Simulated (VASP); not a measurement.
# W9S16 (a cell with a defect) in VASP: notebook

The runs below take W9S16 (a cell with a defect) through single point, relaxation of the atoms, with PBE+D3(BJ).

Program: VASP 6.6.1. These are calculated values, not measurements. Logs are shortened: lines on timing, memory, paths and dates and some standing lists are left out, and cuts for length are marked.

## 1. The cell of the first run

The cell holds a defect, 25 atoms: a = 6.308 Å, b = 6.308 Å, c = 12.145 Å, α = 90.00°, β = 90.00°, γ = 120.00°.

## 2. Single point, PBE+D3(BJ), collinear spin (with an interstitial atom, then relaxed in part)

File INCAR:

```
SYSTEM = W9S16
PREC     = Accurate       ! precision mode
ENCUT    = 520            ! plane-wave cutoff, eV
EDIFF    = 1E-7           ! SCF threshold, eV
ISMEAR   = 0              ! smearing method
SIGMA    = 0.01           ! smearing width, eV
LREAL    = Auto         
LASPH    = .TRUE.         ! aspherical terms in the spheres
NELM     = 150            ! most SCF steps
ALGO     = Normal         ! electronic algorithm
ISIF     = 2              ! what is computed and relaxed
LWAVE    = .FALSE.        ! write WAVECAR
LCHARG   = .FALSE.        ! write CHGCAR
ISPIN    = 2              ! spin polarisation
MAGMOM   = 0 0 0 0 0 0 0 0 0.143 0.143 0.143 0.143 0 0 0 0 0 0 0 0 0 0.143 0 0.143 0.143 ! initial moments
LORBIT   = 11             ! projections on sites
LMAXMIX  = 4              ! l up to which the mixer works
GGA      = PE             ! functional
IVDW     = 12             ! dispersion correction
NELECT   = 221.0        
NBANDS   = 133            ! bands
LUSENCCL = .FALSE.
```

File KPOINTS:

```
Automatic mesh
0
Gamma
  3 3 2
  0 0 0.5
```

File POSCAR:

```
W9S16
1.0
   -3.1540891670     -5.4630426888      0.0000000000
    6.3081783340      0.0000000000      0.0000000000
    0.0000000000      0.0000000000     12.1448340132
W S
9 16
Direct
    0.1668269802      0.8266251466      0.7354911515
    0.1665618159      0.3362885476      0.7355159869
    0.6556246703      0.8259859546      0.7343268730
    0.6670888491      0.3330997490      0.7408679916
    0.3455902817      0.1735580311      0.2641834105
    0.3340086968      0.6668136345      0.2576293262
    0.8344256767      0.1729638250      0.2630580548
    0.8346815930      0.6632933216      0.2629790576
    0.0003888580      0.0005239855     -0.0007501393
    0.1694196111      0.8439617069      0.1323105022
    0.1684224131      0.3261582044      0.1318613526
    0.6759613337      0.8394086024      0.1328027901
    0.6712546190      0.3364824608      0.1293843077
    0.3354139645      0.1660225593      0.6091577596
    0.3282828447      0.6622492068      0.6046120775
    0.8289039120      0.1655031045      0.6084521056
    0.8296980369      0.6613828730      0.6081849404
    0.1722114350      0.8341685733      0.3900999348
    0.1716424200      0.3383839296      0.3902991035
    0.6657404858      0.8335088486      0.3893426662
    0.6729486105      0.3373326439      0.3939002320
    0.3252344106      0.1600688484      0.8657533801
    0.3299990778      0.6630621194      0.8691399074
    0.8316526762      0.1556766671      0.8660597793
    0.8329655900      0.6735222290      0.8667460180
```

Potentials or basis: VASP PAW PBE potentials, release 64 (W_sv, S).

On the command line:

```bash
cat potpaw_PBE.64/W_sv/POTCAR potpaw_PBE.64/S/POTCAR > POTCAR
mpirun -np 1 vasp_std > vasp.out
```

OUTCAR:

```text
SYSTEM = W9S16
   PREC = Accurate
   ENCUT = 520
   EDIFF = 1E-7
   ISMEAR = 0
   LREAL = Auto
   LASPH = .TRUE.
   NELM = 150
   ISIF = 2
   ISPIN = 2
   LORBIT = 11
   GGA = PE
   IVDW = 12
   NELECT = 221.0
 IVDW          = 12

 ion  position               nearest neighbor table
   1  0.167  0.827  0.735-  15 2.39  17 2.40  14 2.41  23 2.41  22 2.41  25 2.42   3 3.09   2 3.09
                             4 3.13   4 3.18   2 3.22   3 3.22
   2  0.167  0.336  0.736-  15 2.39  16 2.41  14 2.41  23 2.41  22 2.42  24 2.42   3 3.09   1 3.09
                             4 3.14   4 3.17   1 3.22   3 3.22
   3  0.656  0.826  0.734-  15 2.38  17 2.40  16 2.40  24 2.41  25 2.42  23 2.42   1 3.09   2 3.09
                             4 3.15   4 3.16   2 3.22   1 3.22
   4  0.667  0.333  0.741-  22 2.41  25 2.41  24 2.41  17 2.41  16 2.41  14 2.42   1 3.13   2 3.14
                             3 3.15   3 3.16   2 3.17   1 3.18
   5  0.346  0.174  0.264-  21 2.38  19 2.40  18 2.40  10 2.41  11 2.42  13 2.42   7 3.09   8 3.09
                             6 3.15   6 3.16   8 3.22   7 3.22
   6  0.334  0.667  0.258-  12 2.41  11 2.41  10 2.41  19 2.41  18 2.41  20 2.42   7 3.13   8 3.14
                             5 3.15   5 3.16   8 3.17   7 3.18
   7  0.834  0.173  0.263-  21 2.39  19 2.40  20 2.41  13 2.41  12 2.41  11 2.42   5 3.09   8 3.09
                             6 3.13   6 3.18   8 3.22   5 3.22
   8  0.835  0.663  0.263-  21 2.39  18 2.40  20 2.41  13 2.41  12 2.42  10 2.42   5 3.09   7 3.09
                             6 3.14   6 3.17   7 3.22   5 3.22
   9  0.000  0.001  0.999-  24 2.40  11 2.40  12 2.40  10 2.40  22 2.40  25 2.40
  10  0.169  0.844  0.132-   9 2.40   6 2.41   5 2.41   8 2.42
  11  0.168  0.326  0.132-   9 2.40   6 2.41   5 2.42   7 2.42
  12  0.676  0.839  0.133-   9 2.40   6 2.41   7 2.41   8 2.42
  13  0.671  0.336  0.129-   8 2.41   7 2.41   5 2.42
  14  0.335  0.166  0.609-   2 2.41   1 2.41   4 2.42
  15  0.328  0.662  0.605-   3 2.38   1 2.39   2 2.39
  16  0.829  0.166  0.608-   3 2.40   2 2.41   4 2.41
  17  0.830  0.661  0.608-   3 2.40   1 2.40   4 2.41
  18  0.172  0.834  0.390-   5 2.40   8 2.40   6 2.41
  19  0.172  0.338  0.390-   5 2.40   7 2.40   6 2.41
  20  0.666  0.834  0.389-   8 2.41   7 2.41   6 2.42
  21  0.673  0.337  0.394-   5 2.38   7 2.39   8 2.39
  22  0.325  0.160  0.866-   9 2.40   4 2.41   1 2.41   2 2.42
  23  0.330  0.663  0.869-   2 2.41   1 2.41   3 2.42
  24  0.832  0.156  0.866-   9 2.40   4 2.41   3 2.41   2 2.42
  25  0.833  0.674  0.867-   9 2.40   4 2.41   3 2.42   1 2.42

  LATTYP: Found a hexagonal cell.
 ALAT       =     6.3081783340
 C/A-ratio  =     1.9252521679

  Lattice vectors:

 A1 = (  -3.1540891670,  -5.4630426888,   0.0000000000)
 A2 = (   6.3081783340,   0.0000000000,   0.0000000000)
 A3 = (   0.0000000000,   0.0000000000,  12.1448340132)

Analysis of symmetry for initial positions (statically):
=====================================================================
 Subroutine PRICEL returns:
[... 218 lines left out ...]
 cond. band min:       9.0680056053   @ k =   0.3333  -0.3333   0.2500
 fundamental gap:      0.0411125981
 Fermi energy:         9.0480904293

 spin component 1

 k-point     1 :       0.0000    0.0000    0.2500
  band No.  band energies     occupation
      1     -66.4132      1.00000
      2     -66.4129      1.00000
      3     -66.1813      1.00000
      4     -66.1811      1.00000
      5     -66.1688      1.00000
      6     -66.1687      1.00000
[... 1114 lines left out ...]
    121      10.0283      0.00000
    122      10.1831      0.00000
 Fermi energy:         9.0480904293

 spin component 2

 k-point     1 :       0.0000    0.0000    0.2500
  band No.  band energies     occupation
      1     -66.4322      1.00000
      2     -66.4321      1.00000
      3     -66.1701      1.00000
      4     -66.1699      1.00000
      5     -66.1579      1.00000
      6     -66.1577      1.00000
[... 1114 lines left out ...]
    121      10.1289      0.00000
    122      10.2188      0.00000
 [bands above 122 left out]

------------------------ aborting loop because EDIFF is reached ----------------------------------------

 Edisp (eV)  -11.55726

 E8    (eV) :    -4.9135

  FORCE on cell =-STRESS in cart. coord.  units (eV):
  Direction    XX          YY          ZZ          XY          YZ          ZX
  --------------------------------------------------------------------------------------
  -------------------------------------------------------------------------------------
  Total     -10.55622    -9.45303    -0.30231     0.02811    -0.66019     0.25816
  in kB     -40.41000   -36.18689    -1.15728     0.10761    -2.52726     0.98824
  external pressure =      -25.92 kB  Pullay stress =        0.00 kB

 VOLUME and BASIS-vectors are now :
 -----------------------------------------------------------------------------
  energy-cutoff  :      520.00
  volume of cell :      418.53
      direct lattice vectors                 reciprocal lattice vectors
    -3.154089167 -5.463042689  0.000000000     0.000000000 -0.183048176  0.000000000
     6.308178334  0.000000000  0.000000000     0.158524371 -0.091524088  0.000000000
     0.000000000  0.000000000 12.144834013    -0.000000000  0.000000000  0.082339536

 POSITION                                       TOTAL-FORCE (eV/Angst)
 -----------------------------------------------------------------------------------
      4.68831     -0.91138      8.93242        -0.004327      0.001466     -0.010788
      1.59602     -0.90993      8.93272         0.005391     -0.001548     -0.009856
      3.14257     -3.58171      8.91828        -0.003012     -0.003270     -0.007087
     -0.00281     -3.64433      8.99772        -0.001670     -0.000199     -0.036743
      0.00481     -1.88797      3.20846         0.001862      0.000976      0.008390
      3.15289     -1.82470      3.12887         0.001727      0.001330      0.035494
[... 17 lines left out ...]
     -1.64107     -4.54335     10.51815         0.014955      0.005397      0.010046
      1.62145     -4.55053     10.52649        -0.012667      0.006850      0.012091
 -----------------------------------------------------------------------------------
    total drift:                               -0.000381      0.002038      0.000570

  FREE ENERGIE OF THE ION-ELECTRON SYSTEM (eV)
  ---------------------------------------------------
  free  energy   TOTEN  =      -215.7417659249 eV

  energy  without entropy=     -215.7417536705  energy(sigma->0) =     -215.74175980

 total charge

# of ion       s       p       d       tot
------------------------------------------
    1        2.320   6.325   3.387  12.033
    2        2.320   6.325   3.386  12.031
    3        2.322   6.327   3.392  12.041
    4        2.310   6.308   3.379  11.996
    5        2.322   6.327   3.392  12.041
    6        2.310   6.308   3.379  11.996
[... 17 lines left out ...]
   24        1.328   2.408   0.000   3.737
   25        1.329   2.407   0.000   3.735
--------------------------------------------------
tot         42.446  94.733  30.660 167.839

 magnetization (x)

# of ion       s       p       d       tot
------------------------------------------
    1        0.004   0.004   0.019   0.027
    2        0.004   0.004   0.022   0.030
    3        0.002   0.002   0.004   0.008
    4       -0.001  -0.001  -0.039  -0.041
    5        0.002   0.002   0.004   0.008
    6       -0.001  -0.001  -0.038  -0.041
[... 17 lines left out ...]
   24       -0.001   0.004   0.000   0.003
   25       -0.000   0.005   0.000   0.004
--------------------------------------------------
tot          0.034   0.073   1.004   1.112
```

It took 5.7 min on 1 × NVIDIA H100 80GB with 1 thread of AMD EPYC 7R13 (Zen 3), shared host; peak memory 1.9 GiB.

Results:

| Property | Result |
| --- | --- |
| Free energy | -215.7418 eV |
| Largest force | 0.037 eV/Å |
| Net moment | 1.44 μB per cell |
| Site moments | W +0.03, +0.01, -0.04, +1.02 (each value once); S +0.00, -0.00, +0.01 (each value once) μB |
| Valence electrons inside the program's atomic spheres | W 12.03, 12.04, 12.00, 12.09 (each value once); S 3.74, 3.73, 3.71 (each value once) |
| Dispersion energy per atom | -0.462 eV |

Forces on the atoms (eV/Å):
```
W   -0.004  0.001 -0.011
W    0.005 -0.002 -0.010
W   -0.003 -0.003 -0.007
W   -0.002  0.000 -0.037
W    0.002  0.001  0.008
W    0.002  0.001  0.035
W    0.004 -0.001  0.010
W   -0.005  0.002  0.008
W   -0.007 -0.001  0.001
S   -0.012 -0.004 -0.013
S    0.016 -0.008 -0.009
S    0.000  0.016 -0.011
S   -0.002 -0.001 -0.005
S    0.000 -0.003  0.006
S    0.001  0.001  0.004
S    0.003  0.003  0.003
S   -0.002  0.002  0.003
S   -0.002 -0.001 -0.005
S    0.002 -0.002 -0.003
S    0.001  0.003 -0.002
S    0.000 -0.002 -0.004
S    0.001 -0.015  0.012
S    0.001  0.000  0.003
S    0.015  0.005  0.010
S   -0.013  0.007  0.012
```

Caveat: the k points lie up to 0.38 Å⁻¹ apart; the cell carries a net charge on a neutralising background, which shifts energy and pressure; the cell differs from its parent crystal (with an interstitial atom, then relaxed in part); the cell is charged against a uniform background, so pressure and absolute levels hang on convention; spin-orbit coupling is left out, which moves the levels of the heavy elements.

## 3. Single point, PBE+D3(BJ), collinear spin (with an interstitial atom, then relaxed in part)

File INCAR:

```
ALGO     = Normal         # electronic algorithm
EDIFF    = 1E-6           # SCF threshold, eV
ENCUT    = 520            # plane-wave cutoff, eV
GGA      = PE             # functional
ISIF     = 2              # what is computed and relaxed
ISMEAR   = 0              # smearing method
ISPIN    = 2              # spin polarisation
IVDW     = 12             # dispersion correction
LASPH    = True           # aspherical terms in the spheres
LCHARG   = False          # write CHGCAR
LMAXMIX  = 4              # l up to which the mixer works
LORBIT   = 11             # projections on sites
LREAL    = Auto         
LUSENCCL = False        
LWAVE    = False          # write WAVECAR
MAGMOM   = 0 0 0 0 0 0 0 0 0.143 0.143 0.143 0.143 0 0 0 0 0 0 0 0 0 0.143 0 0.143 0.143 # initial moments
NBANDS   = 133            # bands
NELECT   = 219.0        
NELM     = 150            # most SCF steps
PREC     = Accurate       # precision mode
SIGMA    = 0.01           # smearing width, eV
```

KPOINTS is that of step 2.

File POSCAR:

```
W9S16
1.0
   -3.1540891670     -5.4630426888      0.0000000000
    6.3081783340      0.0000000000      0.0000000000
    0.0000000000      0.0000000000     12.1448340132
W S
9 16
Direct
    0.1691039115      0.8308139505      0.7368392583
    0.1690714695      0.3367847104      0.7368644402
    0.6630417027      0.8308201951      0.7368724877
    0.6670292139      0.3328125522      0.7396019478
    0.3387083336      0.1687679891      0.2609240433
    0.3344888467      0.6666191660      0.2582180462
    0.8328160473      0.1688228564      0.2609581814
    0.8327247600      0.6627442962      0.2609902906
    0.0003093195     -0.0005910190     -0.0011027861
    0.1668663927      0.8345807842      0.1311553371
    0.1669570602      0.3310879485      0.1310671980
    0.6701515451      0.8345085821      0.1313141478
    0.6681314971      0.3334984063      0.1292578070
    0.3364252797      0.1675057426      0.6089068566
    0.3337209581      0.6660505672      0.6066646299
    0.8324513228      0.1674441116      0.6089230031
    0.8323576070      0.6635615773      0.6089149663
    0.1694355877      0.8321800923      0.3889671779
    0.1694302697      0.3360284013      0.3889518503
    0.6652944394      0.8321170421      0.3889142457
    0.6681172078      0.3333885247      0.3911554040
    0.3315672360      0.1649967143      0.8666593013
    0.3337032473      0.6661118950      0.8685561871
    0.8349891314      0.1650816537      0.8666515408
    0.8349559507      0.6684825436      0.8666023475
```

Potentials or basis: VASP PAW PBE potentials, release 64 (W_sv, S).

On the command line:

```bash
cat potpaw_PBE.64/W_sv/POTCAR potpaw_PBE.64/S/POTCAR > POTCAR
mpirun -np 1 vasp_std > vasp.out
```

It took 4.9 min on 1 × NVIDIA H100 80GB with 1 thread of AMD EPYC 7R13 (Zen 3), shared host; peak memory 1.9 GiB.

It converged, with:

- Free energy: -233.5627 eV
- Largest force: 0.048 eV/Å
- Net moment: 3.00 μB per cell
- Site moments: W +0.07, -0.00, +1.89 (each value once); S +0.00, +0.01, -0.00 (each value once) μB
- Valence electrons inside the program's atomic spheres: W 11.97, 11.95, 11.89 (each value once); S 3.73, 3.69, 3.68 (each value once)
- Dispersion energy per atom: -0.462 eV

Forces in eV/Å, atoms in the order of the input:
```
W   -0.002 -0.003 -0.008
W    0.001 -0.008 -0.006
W    0.001  0.001 -0.009
W   -0.002 -0.008 -0.045
W   -0.003 -0.008  0.016
W   -0.001 -0.001  0.048
W    0.002  0.005  0.011
W    0.002  0.001  0.014
W    0.000 -0.010  0.005
S   -0.009 -0.007 -0.012
S    0.010 -0.005 -0.008
S   -0.002  0.015 -0.009
S   -0.002  0.003  0.009
S   -0.002 -0.003  0.010
S    0.004 -0.002  0.014
S    0.008  0.004  0.012
S   -0.009 -0.002  0.011
S   -0.002  0.005 -0.022
S    0.003  0.002 -0.019
S   -0.005  0.004 -0.015
S    0.003  0.005 -0.019
S    0.000 -0.009  0.009
S    0.002 -0.001 -0.012
S    0.013  0.013  0.009
S   -0.011  0.007  0.015
```

Levels at points of the mesh, in eV from the Fermi level:
Spin up:
```tsv
k point	band 109	band 110	band 111	band 112	band 113	band 114
(0.00, 0.00, 0.25)	-0.68	-0.67	-0.09	0.47	0.48	1.76
```
Spin down:
```
           k point  band 106  band 107  band 108  band 109  band 110  band 111
(0.00, 0.00, 0.25)     -1.73     -1.12     -0.11      0.46      0.46      0.55
```

Caveat: the cell carries a net charge on a neutralising background, which shifts energy and pressure; the cell differs from its parent crystal (with an interstitial atom, then relaxed in part); the cell is charged against a uniform background, so pressure and absolute levels hang on convention; spin-orbit coupling is left out, which moves the levels of the heavy elements.

(Part 1 of 2 ends here.)
